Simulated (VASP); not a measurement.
# W16CO in VASP: single point with PBE+D3(BJ)

Aim: the single point of W16CO with PBE+D3(BJ).

Program: VASP 6.6.1. These are calculated values, not measurements. Logs are shortened: lines on timing, memory, paths and dates and some standing lists are left out, and cuts for length are marked.

### Step 1. The cell of the first run

The cell holds a slab with vacuum, 18 atoms: a = 5.664 Å, b = 8.011 Å, c = 23.129 Å, α = 90.00°, β = 90.00°, γ = 90.00°.

### Step 2. Single point, PBE+D3(BJ)

INCAR reads:

```
PREC = Accurate
ENCUT = 520
EDIFF = 1E-6
ISMEAR = 0
SIGMA = 0.1
LREAL = False
LASPH = True
NELM = 120
ALGO = Normal
ISIF = 2
LWAVE = False
LCHARG = False
LDIPOL = True
IDIPOL = 3
DIPOL = 0.5 0.5 0.293
GGA = PE
IVDW = 12
NBANDS = 132
GGA_COMPAT = False
NELMDL = -8
```

KPOINTS reads:

```
regular mesh
0
Gamma
  5 4 1
```

POSCAR reads:

```
W16CO
1.0
    5.6644156871      0.0000000000      0.0000000000
    0.0000000000      8.0106934876      0.0000000000
    0.0000000000      0.0000000000     23.1293120026
W O C
16 1 1
Direct
    0.2500000000      0.2500000000      0.1729407256
    0.2500000000      0.7500000000      0.1729407256
    0.7500000000      0.2500000000      0.1729407256
    0.7500000000      0.7500000000      0.1729407256
    0.0000000000      0.0000000000      0.2341662355
    0.0000000000      0.5000000000      0.2341662355
    0.5000000000      0.0000000000      0.2341662355
    0.5000000000      0.5000000000      0.2341662355
    0.2500000000      0.2500000000      0.2958933524
    0.2500000000      0.7500000000      0.2958933524
    0.7500000000      0.2500000000      0.2958933524
    0.7500000000      0.7500000000      0.2958933524
    0.0000000000      0.0000000000      0.3449870018
    0.0000000000      0.5000000000      0.3449870018
    0.5000000000      0.0000000000      0.3449870018
    0.5000000000      0.5000000000      0.3449870018
    0.0000000000      0.1500000000      0.5179277274
    0.0000000000      0.1500000000      0.5676481860
```

Potentials or basis: VASP PAW PBE potentials, release 64 (W_sv, O, C).

Run with:

```sh
$ cat potpaw_PBE.64/W_sv/POTCAR potpaw_PBE.64/O/POTCAR potpaw_PBE.64/C/POTCAR > POTCAR
$ mpirun -np 1 vasp_std > vasp.out
```

OUTCAR:

```text
PREC = Accurate
   ENCUT = 520
   EDIFF = 1E-6
   ISMEAR = 0
   LREAL = False
   LASPH = True
   NELM = 120
   ISIF = 2
   GGA = PE
   IVDW = 12
   NELMDL = -8
 IVDW          = 12

 ion  position               nearest neighbor table
   1  0.250  0.250  0.173-   5 2.83   6 2.83   7 2.83   8 2.83   3 2.83   3 2.83   9 2.84
   2  0.250  0.750  0.173-   5 2.83   6 2.83   7 2.83   8 2.83   4 2.83   4 2.83  10 2.84
   3  0.750  0.250  0.173-   5 2.83   6 2.83   7 2.83   8 2.83   1 2.83   1 2.83  11 2.84
   4  0.750  0.750  0.173-   5 2.83   6 2.83   7 2.83   8 2.83   2 2.83   2 2.83  12 2.84
   5  0.000  0.000  0.234-  13 2.56   2 2.83   3 2.83   4 2.83   1 2.83   7 2.83   7 2.83  11 2.84
                            12 2.84   9 2.84  10 2.84
   6  0.000  0.500  0.234-  14 2.56   2 2.83   3 2.83   4 2.83   1 2.83   8 2.83   8 2.83  11 2.84
                            12 2.84   9 2.84  10 2.84
   7  0.500  0.000  0.234-  15 2.56   2 2.83   3 2.83   4 2.83   1 2.83   5 2.83   5 2.83  11 2.84
                            12 2.84   9 2.84  10 2.84
   8  0.500  0.500  0.234-  16 2.56   2 2.83   3 2.83   4 2.83   1 2.83   6 2.83   6 2.83  11 2.84
                            12 2.84   9 2.84  10 2.84
   9  0.250  0.250  0.296-  13 2.70  14 2.70  15 2.70  16 2.70  11 2.83  11 2.83   7 2.84   8 2.84
                             5 2.84   6 2.84   1 2.84
  10  0.250  0.750  0.296-  13 2.70  14 2.70  15 2.70  16 2.70  12 2.83  12 2.83   7 2.84   8 2.84
                             5 2.84   6 2.84   2 2.84
  11  0.750  0.250  0.296-  13 2.70  14 2.70  15 2.70  16 2.70   9 2.83   9 2.83   7 2.84   8 2.84
                             5 2.84   6 2.84   3 2.84
  12  0.750  0.750  0.296-  13 2.70  14 2.70  15 2.70  16 2.70  10 2.83  10 2.83   7 2.84   8 2.84
                             5 2.84   6 2.84   4 2.84
  13  0.000  0.000  0.345-   5 2.56   9 2.70  10 2.70  11 2.70  12 2.70  15 2.83  15 2.83
  14  0.000  0.500  0.345-   6 2.56   9 2.70  10 2.70  11 2.70  12 2.70  16 2.83  16 2.83
  15  0.500  0.000  0.345-   7 2.56   9 2.70  10 2.70  11 2.70  12 2.70  13 2.83  13 2.83
  16  0.500  0.500  0.345-   8 2.56   9 2.70  10 2.70  11 2.70  12 2.70  14 2.83  14 2.83
  17  0.000  0.150  0.518-  18 1.15
  18  0.000  0.150  0.568-  17 1.15

  LATTYP: Found a simple orthorhombic cell.
 ALAT       =     5.6644156871
 B/A-ratio  =     1.4142135624
 C/A-ratio  =     4.0832652969

  Lattice vectors:

 A1 = (   5.6644156871,   0.0000000000,   0.0000000000)
 A2 = (   0.0000000000,   8.0106934876,   0.0000000000)
 A3 = (   0.0000000000,   0.0000000000,  23.1293120026)

Analysis of symmetry for initial positions (statically):
=====================================================================
 Subroutine PRICEL returns:
 Original cell was already a primitive cell.

 Routine SETGRP: Setting up the symmetry group for a
 simple orthorhombic supercell.

 Subroutine GETGRP returns: Found  2 space group operations
 (whereof  2 operations were pure point group operations)
 out of a pool of  8 trial point group operations.

The static configuration has the point symmetry C_1h.

Analysis of symmetry for dynamics (positions and initial velocities):
=====================================================================
 Subroutine PRICEL returns:
 Original cell was already a primitive cell.

 Routine SETGRP: Setting up the symmetry group for a
 simple orthorhombic supercell.

 Subroutine GETGRP returns: Found  2 space group operations
 (whereof  2 operations were pure point group operations)
 out of a pool of  8 trial point group operations.

The dynamic configuration has the point symmetry C_1h.

 Subroutine INISYM returns: Found  2 space group operations
 (whereof  2 operations are pure point group operations),
 and found     1 'primitive' translations

----------------------------------------------------------------------------------------

                                     Primitive cell

  volume of cell :    1049.5133

  direct lattice vectors                    reciprocal lattice vectors
     5.664415687  0.000000000  0.000000000     0.176540716  0.000000000  0.000000000
     0.000000000  8.010693488  0.000000000     0.000000000  0.124833137  0.000000000
     0.000000000  0.000000000 23.129312003     0.000000000  0.000000000  0.043235181

  length of vectors
     5.664415687  8.010693488 23.129312003     0.176540716  0.124833137  0.043235181

  position of ions in fractional coordinates (direct lattice)
     0.250000000  0.250000000  0.172940726
     0.250000000  0.750000000  0.172940726
     0.750000000  0.250000000  0.172940726
[... 54 lines left out ...]

  Shift w.r.t. Gamma in fractional coordinates (k-lattice)
     0.000000000  0.000000000  0.000000000

 Subroutine IBZKPT returns following result:
 ===========================================

 Found      9 irreducible k-points:

 Following reciprocal coordinates:
            Coordinates               Weight
  0.000000  0.000000  0.000000      1.000000
  0.200000  0.000000  0.000000      2.000000
  0.400000  0.000000  0.000000      2.000000
  0.000000  0.250000  0.000000      2.000000
  0.200000  0.250000  0.000000      4.000000
  0.400000  0.250000  0.000000      4.000000
  0.000000  0.500000  0.000000      1.000000
  0.200000  0.500000  0.000000      2.000000
  0.400000  0.500000  0.000000      2.000000
   k-points           NKPTS =      9   k-points in BZ     NKDIM =      9   number of bands    NBANDS=    132
   number of dos      NEDOS =    301   number of ions     NIONS =     18
   total plane-waves  NPLWV = 453600
   dimension x,y,z NGX =    42 NGY =   60 NGZ =  180
   dimension x,y,z NGXF=    84 NGYF=  120 NGZF=  360
   ions per type =              16   1   1
   NGX,Y,Z   is equivalent  to a cutoff of  12.33, 12.45, 12.94 a.u.
   NGXF,Y,Z  is equivalent  to a cutoff of  24.65, 24.90, 25.88 a.u.
 SYSTEM =  unknown system
   PREC   = accura    normal or accurate (medium, high low for compatibility)
   ISTART =      0    job   : 0-new  1-cont  2-samecut
   ICHARG =      2    charge: 1-file 2-atom 10-const
   ISPIN  =      1    spin polarized calculation?
   LNONCOLLINEAR =      F non collinear calculations
   LSORBIT =      F    spin-orbit coupling
   LASPH  =      T    aspherical Exc in radial PAW
   ENCUT  =  520.0 eV  38.22 Ry    6.18 a.u.  10.53 14.89 43.01*2*pi/ulx,y,z
   NELM   =    120;   NELMIN=  2; NELMDL= -8     # of ELM steps
   EDIFF  = 0.1E-05   stopping-criterion for ELM
   LREAL  =      F    real-space projection
   EDIFFG = 0.1E-04   stopping-criterion for IOM
   NSW    =      0    number of steps for IOM
   IBRION =     -1    ionic relax: 0-MD 1-quasi-New 2-CG
   NFREE  =      0    steps in history (QN), initial steepest desc. (CG)
   ISIF   =      2    stress and relaxation
   ISYM   =      2    0-nonsym 1-usesym 2-fastsym
   POTIM  = 0.5000    time-step for ionic-motion
   TEBEG  =    0.0;   TEEND  =   0.0 temperature during run
   PSTRESS=    0.0 pullay stress
   NELECT =     234.0000    total number of electrons
   NUPDOWN=      -1.0000    fix difference up-down
   EMIN   =  10.00;   EMAX   =-10.00  energy-range for DOS
   EFERMI =   0.00;   METHOD = LEGACY
   ISMEAR =     0;   SIGMA  =   0.10  broadening in eV -4-tet -1-fermi 0-gaus
   EFERMI_NEDOS =   21; number of points for ismear=-14 and -15
   IALGO  =     38    algorithm
   IMIX   =      4    mixing-type and parameters
     AMIX     =   0.40;   BMIX     =  1.00
     AMIX_MAG =   1.60;   BMIX_MAG =  1.00
  volume/ion in A,a.u.               =      58.31       393.47
  Fermi-wavevector in a.u.,A,eV,Ry     =   0.992699  1.875929 13.407872  0.985451
  Thomas-Fermi vector in A             =   2.124529
   LORBIT       =      0    0 simple, 1 ext, 2 COOP (PROOUT), +10 PAW based schemes
   GGA     = PE    functional components
   LHFCALC =     F    Hartree Fock is set to
   AEXX    =    0.0000 exact exchange contribution
   IVDW    =    12    specifies the selected vdW correction
   LEPSILON=     F    determine dielectric tensor
   LRPA    =     F    only Hartree local field effects (RPA)
 non-spin polarized calculation
 Gauss-broadening in eV      SIGMA  =   0.10
  energy-cutoff  :      520.00
  volume of cell :     1049.51
 maximum number of plane-waves:     28322
 NGX is ok and might be reduce to    42
   NGX = 21   NGY = 29   NGZ = 87

 dipolmoment           0.000000      0.000000     -0.048183 electrons x Angstroem

 number of electron     233.9999954 magnetization

 dipolmoment           0.000000      0.000000      0.063455 electrons x Angstroem

 Free energy of the ion-electron system (eV)
  ---------------------------------------------------
  ext. energy  EPLUGINS =         0.00000000
  ---------------------------------------------------
  free energy    TOTEN  =      -197.79594655 eV

  energy without entropy =     -197.69059569  energy(sigma->0) =     -197.74327112

 E-fermi :  -0.2617     XC(G=0):  -4.6635

 val. band max:       -0.2639080163   @ k =   0.2000   0.0000   0.0000
 cond. band min:      -0.2542222493   @ k =   0.4000   0.0000   0.0000
 fundamental gap:      0.0096857670
 Fermi energy:        -0.2617093105

 k-point     1 :       0.0000    0.0000    0.0000
  band No.  band energies     occupation
      1     -74.1356      2.00000
      2     -74.1282      2.00000
      3     -74.0906      2.00000
      4     -74.0904      2.00000
      5     -73.9510      2.00000
      6     -73.9291      2.00000
[... 1177 lines left out ...]
    128       0.8049      0.00000
    129       0.8059      0.00000
 [bands above 129 left out]

------------------------ aborting loop because EDIFF is reached ----------------------------------------

 vacuum level on the upper side and lower side of the slab       (xc-potential included)         0.027        -0.138

 Edisp (eV)   -6.30723

 E8    (eV) :    -3.3749

  FORCE on cell =-STRESS in cart. coord.  units (eV):
  Direction    XX          YY          ZZ          XY          YZ          ZX
  --------------------------------------------------------------------------------------
  -------------------------------------------------------------------------------------
  Total     -14.18395    -9.07584   -11.61443     0.00000    -0.03010     0.00000
  in kB     -21.65309   -13.85510   -17.73048     0.00000    -0.04594     0.00000
  external pressure =      -17.75 kB  Pullay stress =        0.00 kB

 VOLUME and BASIS-vectors are now :
 -----------------------------------------------------------------------------
  energy-cutoff  :      520.00
  volume of cell :     1049.51
      direct lattice vectors                 reciprocal lattice vectors
     5.664415687  0.000000000  0.000000000     0.176540716  0.000000000  0.000000000
     0.000000000  8.010693488  0.000000000     0.000000000  0.124833137  0.000000000
     0.000000000  0.000000000 23.129312003     0.000000000  0.000000000  0.043235181

 POSITION                                       TOTAL-FORCE (eV/Angst)
 -----------------------------------------------------------------------------------
      1.41610      2.00267      4.00000         0.001161      0.000495      1.966784
      1.41610      6.00802      4.00000         0.000386     -0.000190      1.964331
      4.24831      2.00267      4.00000        -0.001161      0.000495      1.966784
      4.24831      6.00802      4.00000        -0.000386     -0.000190      1.964331
      0.00000      0.00000      5.41610         0.000000      0.000751     -2.085032
      0.00000      4.00535      5.41610         0.000000     -0.000329     -2.079586
[... 10 lines left out ...]
      0.00000      1.20160     11.97931         0.000000     -0.004504      0.695359
      0.00000      1.20160     13.12931         0.000000      0.001277     -0.743068
 -----------------------------------------------------------------------------------
    total drift:                                0.000000      0.000026     -0.001287

  FREE ENERGIE OF THE ION-ELECTRON SYSTEM (eV)
  ---------------------------------------------------
  free  energy   TOTEN  =      -204.1031801339 eV

  energy  without entropy=     -203.9978292722  energy(sigma->0) =     -204.05050470

 vacuum level on the upper side and lower side of the slab         4.023         3.839
```

Wall time 1.6 h (1 thread of Intel Xeon 8259CL, shared host); peak memory 1.4 GiB.

Results:

```
Free energy                : -204.1032 eV
Largest force              : 2.085 eV/Å
Band gap on the k mesh     : zero (bands 117 and 118 overlap by 0.52 eV)
Dispersion energy per atom : -0.350 eV
```

Forces in eV/Å, atoms in the order of the input:
```
W    0.001  0.000  1.967
W    0.000  0.000  1.964
W   -0.001  0.000  1.967
W    0.000  0.000  1.964
W    0.000  0.001 -2.085
W    0.000  0.000 -2.080
W    0.000  0.000 -2.080
W    0.000  0.002 -2.083
W    0.003  0.002  0.071
W    0.001  0.003  0.079
W   -0.003  0.002  0.071
W   -0.001  0.003  0.079
W    0.000 -0.003  0.073
W    0.000 -0.002  0.049
W    0.000  0.000  0.045
W    0.000 -0.005  0.046
O    0.000 -0.005  0.695
C    0.000  0.001 -0.743
```

Caveat: spin-orbit coupling is left out, which moves the levels of the heavy elements.
